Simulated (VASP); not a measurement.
# ZrO2: O into a neighbouring O vacancy, part 7 of 7

How hard is this move in ZrO2: O into a neighbouring O vacancy? Both ends are relaxed first, then a band of images between them. The start is a cell from a database of measured crystal structures.

VASP 6.6.1; PBEsol; plane waves and PAW (Zr_sv, O).

So far. Step 3 (Relax the start): The run ended after 26 ionic steps, 2.716 eV below its first step, once the forces on the free atoms met EDIFFG = -0.05. Step 4 (Relax the end): The run ended after 20 ionic steps, 2.857 eV below its first step, once the forces on the free atoms met EDIFFG = -0.05.

### Step 5. Nudged elastic band (continued)

Parts of OUTCAR (step 5):

```text
NELECT = 376

 ion  position               nearest neighbor table
   1  0.586  0.488  0.387-  41 1.98  23 2.01  44 2.08  28 2.10  32 2.11  36 2.17  12 3.29   5 3.35
                             9 3.38  13 3.43   7 3.56  10 3.63  14 3.76  15 3.87   8 3.90
   2  0.077  0.990  0.362-  17 2.02  22 2.06  29 2.16  33 2.16  37 2.18  45 2.24  40 2.25  11 3.32
                             6 3.34  14 3.36  13 3.43   8 3.45  10 3.47   9 3.58   5 3.86
   3  0.085  0.493  0.869-  18 2.05  21 2.11  38 2.15  34 2.16  30 2.17  46 2.24  43 2.25  10 3.31
                            15 3.40   7 3.41  16 3.42   5 3.46  11 3.49  12 3.56
   4  0.586  0.993  0.867-  19 2.05  20 2.06  35 2.14  31 2.16  39 2.19  47 2.24  42 2.25   9 3.32
                             6 3.40  15 3.40  16 3.44   8 3.46  12 3.49  11 3.54  14 3.89
   5  0.877  0.761  0.847-  17 2.04  20 2.06  25 2.14  38 2.17  32 2.18  43 2.24  44 2.28  13 3.33
                             1 3.35  10 3.42   3 3.46   9 3.47  16 3.50  15 3.59   2 3.86
   6  0.366  0.238  0.820-  21 2.05  33 2.07  39 2.10  24 2.11  45 2.15  42 2.20  10 3.34   2 3.34
                             9 3.37   4 3.40  15 3.42  16 3.47  14 3.55
   7  0.367  0.755  0.337-  22 2.02  19 2.06  27 2.17  36 2.17  34 2.18  46 2.20  41 2.56  15 3.33
                            11 3.39   3 3.41  12 3.45  13 3.51  14 3.56   1 3.56
   8  0.876  0.262  0.342-  18 2.05  23 2.09  26 2.13  35 2.18  37 2.18  40 2.23  47 2.23  16 3.29
                            11 3.40   2 3.45  13 3.45  12 3.46   4 3.46  14 3.47   1 3.90
   9  0.414  0.507  0.637-  31 2.04  24 2.12  20 2.13  40 2.15  44 2.20  36 2.25  33 2.26   4 3.32
                             6 3.37   1 3.38  13 3.46   5 3.47  15 3.52   2 3.58  14 3.83  16 3.88
  10  0.924  0.011  0.640-  25 2.03  30 2.03  21 2.12  45 2.16  32 2.19  37 2.27  41 2.80   3 3.31
                             6 3.34   5 3.42  16 3.44   2 3.47  14 3.56   1 3.63
  11  0.914  0.507  0.132-  26 2.06  29 2.06  22 2.15  42 2.16  46 2.18  35 2.23  38 2.25   2 3.32
                             7 3.39   8 3.40  13 3.43  15 3.44   3 3.49   4 3.54
  12  0.413  0.009  0.130-  27 2.06  28 2.07  43 2.12  47 2.16  23 2.18  39 2.25  34 2.28   1 3.29
                            14 3.39  16 3.42   7 3.45   8 3.46   4 3.49   3 3.56
  13  0.125  0.248  0.162-  25 2.07  28 2.07  46 2.13  17 2.15  40 2.18  35 2.23  36 2.26   5 3.33
[...]
46  0.119  0.466  0.104-  13 2.13  11 2.18   7 2.20   3 2.24
  47  0.619  0.973  0.105-  14 2.06  12 2.16   8 2.23   4 2.24

  tangential force (eV/A)        -0.586461
  left and right image   0.597457  0.590721 A

  tangential force (eV/A)        -0.570679
  left and right image   0.601957  0.594884 A

 E-fermi :   6.0016

 k-point     1 :       0.0000    0.0000    0.0000
  band No.  band energies     occupation
    ...
    184       5.1743      2.00000
    185       5.2100      2.00000
    186       5.2908      2.00000
    187       5.4565      2.00000
    188       5.6253      2.00000
    189       9.3650      0.00000
    190       9.5747      0.00000
    191       9.6489      0.00000
    192       9.7654      0.00000
    193       9.8329      0.00000
    ...

 POSITION                                       TOTAL-FORCE (eV/Angst)
 -----------------------------------------------------------------------------------
      0.88271      2.54249      3.55401         0.053440     -0.013536      0.024870
      5.89072     -2.86422      3.64566         0.008133     -0.019205     -0.018489
      6.80908      2.37784     -1.53704        -0.044575      0.026469     -0.017158
      5.90981      2.38356      3.69791        -0.029091      0.003485      0.000665
      3.05238      5.00434      4.12976        -0.019452      0.026837     -0.006011
      3.65439      4.92105     -1.13491        -0.017164     -0.016746     -0.020995
      2.95889     -0.24104      4.11523         0.016142     -0.008130     -0.010122
     -2.10745      4.98006      4.15097         0.018675     -0.021782      0.016293
      3.49735      2.81130      1.46649         0.003812      0.017846     -0.030371
     -1.64493      8.12897      1.59428        -0.061512     -0.052844     -0.086200
     -2.55858      2.82432      6.76603        -0.000350     -0.029204     -0.010502
     -1.69161      2.76880      1.52450         0.015245     -0.017227      0.022122
      1.28481      0.21774      1.07939        -0.010539     -0.018732     -0.013906
      0.35024      0.10348      6.45354         0.072475     -0.004271     -0.007996
      1.16716      5.46820      1.08760        -0.025865      0.001918      0.011076
      6.35260      0.21392      1.03962        -0.011819      0.008699     -0.000170
      4.75360     -4.33267      4.41336        -0.024657      0.019044      0.005205
      5.61497      0.86489     -0.86166        -0.002250     -0.005167     -0.002654
      4.65321      0.92164      4.42572        -0.005081     -0.008051     -0.003119
      4.25345      3.53170      3.32983        -0.014125      0.028783     -0.031895
      5.10697      3.65704     -1.87311        -0.039216     -0.026212     -0.036988
      4.18710     -1.72404      3.40203        -0.011336     -0.044557      0.000502
     -0.94455      3.37424      3.48392         0.008890     -0.071217      0.062176
      4.63608      4.40154      0.64188         0.035384      0.020077     -0.041244
[...]
-----------------------------------------------------------------------------------
    total drift:                                0.010899      0.023133      0.021117

  FREE ENERGIE OF THE ION-ELECTRON SYSTEM (eV)
  ---------------------------------------------------
  free  energy   TOTEN  =      -487.3788160295 eV

  energy  without entropy=     -487.3788160295  energy(sigma->0) =     -487.37881603

  tangential force (eV/A)        -0.557831
  left and right image   0.606111  0.598982 A

[... 6 parts as in an earlier step ...]

[... 7 further parts left out ...]
```

The path, image by image:

```tsv
image	path (A)	energy (eV)	O41: x, y, z (Å)
0	0.000	0.0000	1.626, 1.315, 5.217
1	0.606	0.2231	1.298, 1.112, 4.975
2	1.205	0.6629	0.832, 0.954, 4.748
3	1.796	0.9304	0.318, 0.909, 4.616
4	2.381	0.8407	-0.154, 0.881, 4.511
```

This step gave:

| Item | Value |
| --- | --- |
| electronic cycles | 129 |
| path length | 2.381 Å |
| barrier | 0.9304 eV |
| barrier in the reverse direction | 0.08968 eV |
| barrier from a spline through the images | 0.9310 eV |
| reaction energy | 0.8407 eV |

What the program prints for this run, and its count of cycles, belong to image 1; the force that counts for the threshold is the band's, across the path.

### Step 6. Results

```
hop                                      : O into a neighbouring O vacancy
barrier                                  : 0.930 eV
barrier in the reverse direction         : 0.0897 eV
barrier from a spline through the images : 0.931 eV
reaction energy                          : 0.841 eV
path length                              : 2.38 Å
```

**Reading.** The barrier is 0.93 eV forwards and 0.09 eV backwards. With an attempt frequency of 10¹³ per second, taken as a typical value, this barrier gives about 10^-3 hops a second at 300 K. No image climbs, so the saddle may lie somewhat above the highest image. The band met its force threshold after 13 steps. Cell and mesh are small and were not tested. The band started on a straight line, so other routes may lie lower.

Measured cost of this study's runs, whether or not they are used above (VASP, PBEsol), all on 6 MPI ranks of Intel Xeon 6975P-C (Granite Rapids), shared host:

| run | formula | atoms | charge | k-mesh | cutoff | runs | wall time |
| --- | --- | --- | --- | --- | --- | --- | --- |
| cell relaxation | ZrO2 | 12 | 0 | 3×3×3 | 520 eV | 1 | 32 s |
| relaxation of atoms | Zr16O31 | 47 | +2 | 2×2×2 | 400 eV | 2 | 23 to 25 min each |
| nudged elastic band | Zr16O31 | 47 | +2 | 2×2×2 | 400 eV | 1 | 28 min |

[Lines on the potential files, build, host, timing and source positions are cut from VASP's logs without a mark.]

[Logs are printed without paths, hosts, clocks, repeated set-up lines and the standing remarks that a program may print on its own settings, such as how far it seeks lower states.]

[Hosts, paths, dates, database ids (printed as entryN), source tags and the programs' standing remarks are cut or masked in the printed files.]

[Runs that stopped without an error message from VASP are left out.]
